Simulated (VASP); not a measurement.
# Which magnetic order does FeGe take?

Is FeGe a ferromagnet or an antiferromagnet at this level? The start is a cell from a database of measured crystal structures.

Main program and level: VASP 6.6.1; PBEsol, spin-polarised from a ferromagnetic start; plane waves and PAW (Ge, Fe), in the first sound run; inputs show where later runs differ.

This is a report of a sequence of runs, with most program output left out.

The database entry behind the starting cell differs from later determinations by our own check (about 0.2 % short), so it need not match the best structure at ambient conditions.

**1. Set-up**

Symmetry: P2_13, No. 198, cubic system. The conventional cell has a = 4.689 Å, b = 4.689 Å, c = 4.689 Å, α = 90.00°, β = 90.00°, γ = 90.00°. Nearest to Ge lie 7 Fe at 2.38 to 2.64 Å. Nearest to Fe lie 7 Ge at 2.38 to 2.64 Å. Farther neighbours are not listed.

As a file:

```
Ge Fe
1.0
     4.68900    0.00000    0.00000
     0.00000    4.68900    0.00000
     0.00000    0.00000    4.68900
Ge Fe
4 4
Direct
  0.15800 0.34200 0.65800
  0.34200 0.65800 0.15800
  0.65800 0.15800 0.34200
  0.84200 0.84200 0.84200
  0.86500 0.63500 0.36500
  0.63500 0.36500 0.86500
  0.36500 0.86500 0.63500
  0.13500 0.13500 0.13500
```

**2. Relax in the ferromagnetic state**

All later runs share one geometry, relaxed here from a start with parallel moments; where they turned over, the text says so.

File INCAR:

```
SYSTEM = FeGe
PREC = Normal
ENCUT = 350
EDIFF = 1E-05
NELM = 120
ISMEAR = 0
SIGMA = 0.05
LREAL = .FALSE.
ALGO = Normal
GGA = PS
NBANDS = 43
ISPIN = 2
MAGMOM = 0 0 0 0 3 3 3 3
LASPH = .TRUE.
LMAXMIX = 4
LORBIT = 11
LWAVE = .FALSE.
LCHARG = .FALSE.
IBRION = 2
NSW = 30
ISIF = 3
EDIFFG = -0.02
POTIM = 0.4
```

File POSCAR:

```
FeGe
1.0
    4.6890000000      0.0000000000      0.0000000000
    0.0000000000      4.6890000000      0.0000000000
    0.0000000000      0.0000000000      4.6890000000
Ge Fe
4 4
Direct
    0.1580000000      0.3420000000      0.6580000000
    0.3420000000      0.6580000000      0.1580000000
    0.6580000000      0.1580000000      0.3420000000
    0.8420000000      0.8420000000      0.8420000000
    0.8650000000      0.6350000000      0.3650000000
    0.6350000000      0.3650000000      0.8650000000
    0.3650000000      0.8650000000      0.6350000000
    0.1350000000      0.1350000000      0.1350000000
```

File KPOINTS:

```
Automatic mesh
0
Gamma
4 4 4
0 0 0
```

The projector-augmented-wave data sets are Ge and Fe (PBE family, release 64).

Started as:

```sh
$ mpirun -np 1 vasp_std
```

Wall time 9.1 min (1 MPI rank of Intel Xeon Platinum 8259CL at 2.50GHz (Skylake/Cascade Lake), shared host); peak memory 0.17 GiB.

The magnetic state follows from one typed start and may not be the lowest. The k-mesh is coarse for a metal. The PAW data sets were made with PBE, which is usual practice but a small mismatch for other functionals. The data set Ge keeps the semicore shell frozen, which is cheaper and a little less accurate. The run keeps the 12 symmetry operations of its start, so it cannot find a distortion of lower symmetry.

The steps of the relaxation:

| step | energy less that of the first step (eV) | largest force (eV/Å) | pressure (GPa) | volume (Å³) |
| --- | --- | --- | --- | --- |
| 1 | 0.0000 | 0.1052 | -8.93 | 103.10 |
| 2 | -0.0955 | 0.2732 | 6.87 | 94.76 |
| 3 | -0.1601 | 0.1136 | 0.09 | 97.80 |
| 4 | -0.1601 | 0.1082 | 0.05 | 97.90 |
| 5 | -0.1597 | 0.0999 | -0.56 | 98.08 |
| 6 | -0.1613 | 0.0681 | -0.50 | 98.01 |
| 7 | -0.1625 | 0.0371 | -0.32 | 97.84 |
| 8 | -0.1627 | 0.0144 | 0.44 | 97.48 |
| 9 | -0.1629 | 0.0231 | 0.15 | 97.62 |
| 10 | -0.1629 | 0.0252 | 0.11 | 97.65 |
| 11 | -0.1628 | 0.0265 | 0.05 | 97.67 |
| 12 | -0.1629 | 0.0253 | 0.52 | 97.66 |
| 13 | -0.1629 | 0.0266 | -0.35 | 97.67 |
| 14 | -0.1629 | 0.0257 | 0.19 | 97.66 |
| 15 | -0.1627 | 0.0079 | -0.42 | 97.86 |
| 16 | -0.1629 | 0.0208 | -0.15 | 97.72 |
| 17 | -0.1629 | 0.0218 | 0.39 | 97.71 |
| 18 | -0.1629 | 0.0210 | -0.49 | 97.72 |
| 19 | -0.1629 | 0.0217 | 0.11 | 97.71 |
| 20 | -0.1629 | 0.0213 | -0.14 | 97.71 |
| 21 | -0.1629 | 0.0109 | 0.11 | 97.59 |

| conventional cell, symmetrised | before | after | change |
| --- | --- | --- | --- |
| a (Å) | 4.689 | 4.604 | -1.8 % |
| b (Å) | 4.689 | 4.604 | -1.8 % |
| c (Å) | 4.689 | 4.604 | -1.8 % |
| volume (Å³/atom) | 12.89 | 12.20 | -5.3 % |

Final coordinates:

```xyz
8
Lattice="4.6040 0.0000 0.0000 0.0000 4.6040 0.0000 0.0000 0.0000 4.6040" Properties=species:S:1:pos:R:3 pbc="T T T"
Ge    0.7289    1.5731    3.0309
Ge    1.5731    3.0309    0.7289
Ge    3.0309    0.7289    1.5731
Ge    3.8750    3.8750    3.8750
Fe    3.9770    2.9290    1.6750
Fe    2.9290    1.6750    3.9770
Fe    1.6750    3.9770    2.9290
Fe    0.6270    0.6270    0.6270
```

This step gave:

| Property | Result |
| --- | --- |
| electronic cycles | 103 |
| electrons | 48 |
| free energy (TOTEN) | -56.9408 eV |
| energy at zero smearing | -56.9361 eV |
| Fermi energy | 7.324 eV |
| moment of the cell, from the last line of the log | 3.979 μB |
| labelled metallic, from the levels on this mesh | yes |

Spin moment in the PAW sphere by atom:

| atom | spin moment in the PAW sphere (μB) |
| --- | --- |
| Ge1 | -0.07 |
| Ge2 | -0.07 |
| Ge3 | -0.07 |
| Ge4 | -0.07 |
| Fe5 | 1.08 |
| Fe6 | 1.08 |
| Fe7 | 1.08 |
| Fe8 | 1.08 |

The run ended after 21 ionic steps, 0.163 eV below its first step, once forces and stress met EDIFFG = -0.02.

**3. Magnetic order, start order fm, signs ++++**

This step: PBEsol, spin-polarised, from parallel moments; plane waves and PAW (Ge, Fe) (VASP 6.6.1).

Each run starts from other signs of the moments at the same geometry and cutoff; gentle mixing helps it keep them. Any wave vector in a name is a fraction of the reciprocal vectors of the first cell as typed.

File INCAR:

```
SYSTEM = FeGe
PREC = Normal
ENCUT = 350
EDIFF = 1E-06
NELM = 150
ISMEAR = 0
SIGMA = 0.05
LREAL = .FALSE.
ALGO = Normal
GGA = PS
NBANDS = 38
ISPIN = 2
MAGMOM = 0 0 0 0 3 3 3 3
LASPH = .TRUE.
LMAXMIX = 4
LORBIT = 11
LWAVE = .FALSE.
LCHARG = .TRUE.
AMIX = 0.2
BMIX = 1E-04
AMIX_MAG = 0.8
BMIX_MAG = 1E-04
```

File POSCAR:

```
FeGe
1.0
    4.6039692375      0.0000000000      0.0000000000
    0.0000000000      4.6039692375      0.0000000000
    0.0000000000      0.0000000000      4.6039692375
Ge Fe
4 4
Direct
    0.1583243951      0.3416756049      0.6583243951
    0.3416756049      0.6583243951      0.1583243951
    0.6583243951      0.1583243951      0.3416756049
    0.8416756049      0.8416756049      0.8416756049
    0.8638126877      0.6361873123      0.3638126877
    0.6361873123      0.3638126877      0.8638126877
    0.3638126877      0.8638126877      0.6361873123
    0.1361873123      0.1361873123      0.1361873123
```

KPOINTS is that of step 2.

Started as:

```sh
$ mpirun -np 1 vasp_std
```

Run time: 80 s. Hardware: 1 MPI rank; peak memory 0.17 GiB.

Numbers from this step:

- electronic cycles: 16
- free energy (TOTEN): -56.9314 eV
- energy at zero smearing: -56.9267 eV
- Fermi energy: 7.325 eV

Spin density in the ac plane at fractional y = 0.136, with atoms of Ge and Fe within 0.2 Å of it.

Ten even steps from '_' (0.0 e/Å³) to '@' (1.3 e/Å³), each cell a mean:
```
____________________________
____________________________
____________________________
____________________________
____________________________
____________________________
____________________________
____________________________
____________________________
..--==::____________________
--%%@@++..__________________
--%%@@++..__________________
..----..____________________
```
Columns run along a (4.6 Å), rows up along c (4.6 Å). Atoms in or near the plane, at fractional coordinates: Ge at (0.66, 0.34), Fe at (0.14, 0.14).

Valence density in the ac plane at fractional y = 0.136, with atoms of Ge and Fe within 0.2 Å of it. It is the smooth field of the valence electrons, not physical close to the nuclei.

Values in e/Å³, 13 rows by 14 columns, each cell a mean:
```
0.4 0.5 0.5 0.4 0.3 0.2 0.2 0.2 0.3 0.3 0.3 0.3 0.3 0.3
0.3 0.3 0.3 0.3 0.3 0.2 0.2 0.2 0.3 0.3 0.3 0.3 0.3 0.3
0.3 0.3 0.3 0.3 0.3 0.3 0.2 0.3 0.3 0.3 0.3 0.3 0.2 0.2
0.3 0.3 0.4 0.4 0.4 0.3 0.3 0.3 0.3 0.3 0.3 0.2 0.2 0.2
0.2 0.3 0.4 0.4 0.4 0.3 0.3 0.3 0.3 0.3 0.2 0.2 0.2 0.2
0.2 0.3 0.3 0.4 0.3 0.3 0.3 0.3 0.4 0.4 0.3 0.2 0.2 0.2
0.2 0.2 0.3 0.3 0.3 0.3 0.3 0.4 0.4 0.4 0.3 0.3 0.2 0.2
0.2 0.3 0.3 0.3 0.3 0.3 0.4 0.4 0.2 0.1 0.2 0.4 0.3 0.3
0.4 0.6 0.6 0.4 0.3 0.3 0.4 0.4 0.1 0.0 0.1 0.4 0.4 0.3
1.1 2.4 2.8 1.5 0.5 0.3 0.3 0.4 0.3 0.2 0.3 0.4 0.4 0.4
2.3 5.6 6.6 3.5 0.9 0.3 0.3 0.3 0.4 0.4 0.4 0.4 0.4 0.5
2.2 5.5 6.5 3.4 0.9 0.3 0.2 0.3 0.3 0.3 0.3 0.3 0.3 0.5
0.9 2.1 2.5 1.4 0.4 0.2 0.2 0.2 0.3 0.3 0.3 0.3 0.3 0.4
```
Columns run along a (4.6 Å), rows up along c (4.6 Å). Atoms in or near the plane, at fractional coordinates: Ge at (0.66, 0.34), Fe at (0.14, 0.14).

The largest moment at the end is 1.08 μB, and the moments of the cell sum to 3.98 μB.

**4. Magnetic order, start order AFM 1, signs ++--**

This step: PBEsol, spin-polarised, from moments of both signs; plane waves and PAW (Ge, Fe) (VASP 6.6.1).

Changes to INCAR since step 3:

```diff
@@ -12,3 +12,3 @@
 ISPIN = 2
-MAGMOM = 0 0 0 0 3 3 3 3
+MAGMOM = 0 0 0 0 3 3 -3 -3
 LASPH = .TRUE.
```

POSCAR is that of step 3.

KPOINTS is that of step 3.

Started as:

```sh
$ mpirun -np 1 vasp_std
```

The job ended after 3.8 min (1 MPI rank; peak memory 0.2 GiB).

The gap is read on the k-mesh alone, so it is an upper bound where the band edges lie off the mesh. The gap is under twice the smearing width, so the edge states are partly filled and the run can't tell a small gap from a semimetal.

A gap read on the k-mesh alone can miss the band edges.

This step gave:

```yaml
electronic_cycles: 24
free_energy_toten: -56.7798 eV
energy_at_zero_smearing: -56.7775 eV
fermi_energy: 7.267 eV
labelled_metallic_from_the_levels_on_this_mesh: no
gap_on_the_k_mesh: 0.09440 eV
least_direct_gap_on_the_k_mesh: 0.1148 eV
```

Spin moment in the PAW sphere by atom:

| atom | spin moment in the PAW sphere (μB) |
| --- | --- |
| Ge1 | 0.001 |
| Ge2 | 0.001 |
| Ge3 | -0.001 |
| Ge4 | -0.001 |
| Fe5 | 0.226 |
| Fe6 | 0.226 |
| Fe7 | -0.226 |
| Fe8 | -0.226 |

Force by atom:

| atom | x (eV/Å) | y (eV/Å) | z (eV/Å) | size |
| --- | --- | --- | --- | --- |
| Ge1 | 0.195 | -0.190 | 0.195 | 0.335 |
| Ge2 | -0.195 | 0.190 | 0.195 | 0.335 |
| Ge3 | 0.195 | 0.190 | -0.195 | 0.335 |
| Ge4 | -0.195 | -0.190 | -0.195 | 0.335 |
| Fe5 | 0.063 | -0.087 | 0.075 | 0.131 |
| Fe6 | -0.063 | 0.087 | 0.075 | 0.131 |
| Fe7 | 0.063 | 0.087 | -0.075 | 0.131 |
| Fe8 | -0.063 | -0.087 | -0.075 | 0.131 |

Spin density in the ac plane at fractional y = 0.136, with atoms of Ge and Fe within 0.2 Å of it.

Ten even steps from '0' (-0.27 e/Å³) to '9' (0.00 e/Å³), each cell a mean:
```
99999999999999
99999999999999
99999999999999
99999999999999
99999999999999
99999999999999
99999999999999
99999999999999
99999999999999
85579999999999
71058999999999
71059999999999
86579999999999
```
Columns run along a (4.6 Å), rows up along c (4.6 Å). Atoms in or near the plane, at fractional coordinates: Ge at (0.66, 0.34), Fe at (0.14, 0.14).

Valence density in the ac plane at fractional y = 0.136, with atoms of Ge and Fe within 0.2 Å of it. It is the smooth field of the valence electrons, not physical close to the nuclei.

Values in e/Å³, 13 rows by 14 columns, each cell a mean:
```
0.4 0.5 0.5 0.4 0.3 0.2 0.2 0.2 0.3 0.3 0.3 0.3 0.3 0.3
0.3 0.3 0.3 0.3 0.3 0.2 0.2 0.2 0.3 0.4 0.3 0.3 0.3 0.3
0.3 0.3 0.3 0.3 0.3 0.3 0.2 0.3 0.3 0.3 0.3 0.3 0.2 0.2
0.3 0.3 0.4 0.4 0.4 0.3 0.3 0.3 0.3 0.3 0.3 0.2 0.2 0.2
0.2 0.3 0.4 0.4 0.4 0.3 0.3 0.3 0.3 0.3 0.2 0.2 0.2 0.2
0.2 0.3 0.3 0.4 0.3 0.3 0.3 0.3 0.4 0.4 0.3 0.2 0.2 0.2
0.2 0.2 0.3 0.3 0.3 0.3 0.3 0.4 0.4 0.3 0.3 0.3 0.2 0.2
0.2 0.3 0.3 0.3 0.3 0.3 0.4 0.4 0.2 0.1 0.2 0.4 0.3 0.3
0.4 0.6 0.6 0.4 0.3 0.3 0.4 0.4 0.1 0.0 0.1 0.4 0.4 0.3
1.1 2.5 2.8 1.4 0.5 0.3 0.3 0.4 0.3 0.2 0.3 0.4 0.4 0.5
2.3 5.6 6.6 3.5 0.9 0.3 0.3 0.3 0.4 0.4 0.4 0.4 0.4 0.5
2.2 5.4 6.5 3.5 0.9 0.3 0.2 0.3 0.3 0.3 0.3 0.3 0.3 0.5
0.9 2.1 2.6 1.4 0.5 0.2 0.2 0.2 0.3 0.3 0.3 0.3 0.3 0.4
```
Columns run along a (4.6 Å), rows up along c (4.6 Å). Atoms in or near the plane, at fractional coordinates: Ge at (0.66, 0.34), Fe at (0.14, 0.14).

The largest moment at the end is 0.23 μB, and the moments of the cell sum to 0.00 μB.

**5. Magnetic order, start order ferri 2, signs +++-**

Changes to INCAR since step 4:

```diff
@@ -12,3 +12,3 @@
 ISPIN = 2
-MAGMOM = 0 0 0 0 3 3 -3 -3
+MAGMOM = 0 0 0 0 3 3 3 -3
 LASPH = .TRUE.
@@ -17,3 +17,3 @@
 LWAVE = .FALSE.
-LCHARG = .TRUE.
+LCHARG = .FALSE.
 AMIX = 0.2
```

POSCAR is that of step 4.

KPOINTS is that of step 4.

Started as:

```sh
$ mpirun -np 1 vasp_std
```

Run time: 2.7 min. Hardware: 1 MPI rank; peak memory 0.17 GiB.

Spin moment in the PAW sphere by atom:

| atom | spin moment in the PAW sphere (μB) |
| --- | --- |
| Ge1 | -0.07 |
| Ge2 | -0.07 |
| Ge3 | -0.07 |
| Ge4 | -0.07 |
| Fe5 | 1.08 |
| Fe6 | 1.08 |
| Fe7 | 1.08 |
| Fe8 | 1.09 |

The largest moment at the end is 1.09 μB, and the moments of the cell sum to 3.98 μB.

**6. Side by side**

Times are for 1 MPI rank of Intel Xeon Platinum 8259CL at 2.50GHz (Skylake/Cascade Lake), shared host. The runs compared:

| no. | start order | energy at zero smearing less the lowest (eV) | moment of the cell, from the last line of the log (μB) | time | memory (GiB) |
| --- | --- | --- | --- | --- | --- |
| 1 | fm | 0 | 3.979 | 80 s | 0.17 |
| 2 | afm 1 | 0.1492 | 0 | 3.8 min | 0.2 |
| 3 | ferri 2 | 1.18e-6 | 3.981 | 2.7 min | 0.17 |

**7. No spin polarisation**

This step: PBEsol, no spin polarisation; plane waves and PAW (Ge, Fe) (VASP 6.6.1).

A run without spin shows what magnetism as such gains.

Changes to INCAR since step 5:

```diff
@@ -10,7 +10,4 @@
 GGA = PS
-NBANDS = 38
-ISPIN = 2
-MAGMOM = 0 0 0 0 3 3 3 -3
+NBANDS = 32
 LASPH = .TRUE.
-LMAXMIX = 4
 LORBIT = 11
```

POSCAR is that of step 5.

KPOINTS is that of step 5.

Started as:

```sh
$ mpirun -np 1 vasp_std
```

Wall time 34 s (1 MPI rank); peak memory 0.14 GiB.

This run has no spin polarisation, so a moment on Fe, if there is one, isn't seen.

Numbers from this step:

```yaml
electronic_cycles: 16
free_energy_toten: -56.7792 eV
energy_at_zero_smearing: -56.7763 eV
fermi_energy: 7.257 eV
labelled_metallic_from_the_levels_on_this_mesh: no
gap_on_the_k_mesh: 0.1044 eV
least_direct_gap_on_the_k_mesh: 0.1122 eV
```

Force by atom:

| atom | x (eV/Å) | y (eV/Å) | z (eV/Å) | size |
| --- | --- | --- | --- | --- |
| Ge1 | 0.198 | -0.198 | 0.198 | 0.344 |
| Ge2 | -0.198 | 0.198 | 0.198 | 0.344 |
| Ge3 | 0.198 | 0.198 | -0.198 | 0.344 |
| Ge4 | -0.198 | -0.198 | -0.198 | 0.344 |
| Fe5 | 0.076 | -0.076 | 0.076 | 0.131 |
| Fe6 | -0.076 | 0.076 | 0.076 | 0.131 |
| Fe7 | 0.076 | 0.076 | -0.076 | 0.131 |
| Fe8 | -0.076 | -0.076 | -0.076 | 0.131 |

Energy at zero smearing: -56.77632 eV.

**8. Summary**

This step: collinear magnetic orders, PBEsol; plane waves and PAW (VASP 6.6.1).

Derived from the runs above.

Numbers from this step:

| Quantity | Value |
| --- | --- |
| mean moment in the lowest run | 1.085 μB |

Orders, by row:

| order | signs | energy above the lowest (meV/magnetic atom) | total moment (μB) | mean moment on carriers (μB) | gap on the mesh (eV) | signs at the end, of the atoms given a moment |
| --- | --- | --- | --- | --- | --- | --- |
| fm | ++++ | 0 | 3.979 | 1.085 | 0 | ++++ |
| afm 1 | ++-- | 37.3 | 0 | 0.226 | 0.0944 | ++-- |
| ferri 2 | +++- | 0 | 3.981 | 1.085 | 0 | ++++ |
| nm |  | 37.6 | 0 | 0 | 0.1044 | - |

**9. What came out**

```yaml
mean_moment_in_the_lowest_run: 1.08 μB
```

In words: The lowest run started as fm and holds 1.08 μB on average over the atoms that were given a moment; the next state, from afm 1, lies 37.3 meV a magnetic atom higher. The starts fm and ferri 2 ended within 0.5 meV of each other, with moments of like size, so they probably reached one state. It ends with the signs ++++ and a net moment of 3.98 μB a cell: the moments given at the start all parallel. The start ferri 2 ended with other signs than typed, or lost moments. The cell was not relaxed for each state; the pressures of the magnetic ones run from -2.6 to 0.2 GPa, which can move the order. On this k mesh the moments and energy differences of a metal are not converged, and no denser mesh was tried, so the order found is tentative. No other collinear orders were tried, and their comparison leaves spin-orbit coupling out.

[Lines on the potential files, build, host, timing and source positions are cut from VASP's logs without a mark.]

[Logs are printed without paths, hosts, clocks, repeated set-up lines and the standing remarks that a program may print on its own settings, such as how far it seeks lower states.]

[Hosts, paths, dates, database ids (printed as entryN), source tags and the programs' standing remarks are cut or masked in the printed files.]

[In band tables of VASP the shares of atoms and orbitals are scaled to a sum of 1 inside the atoms' spheres.]

[Runs that stopped without an error message from VASP are left out.]
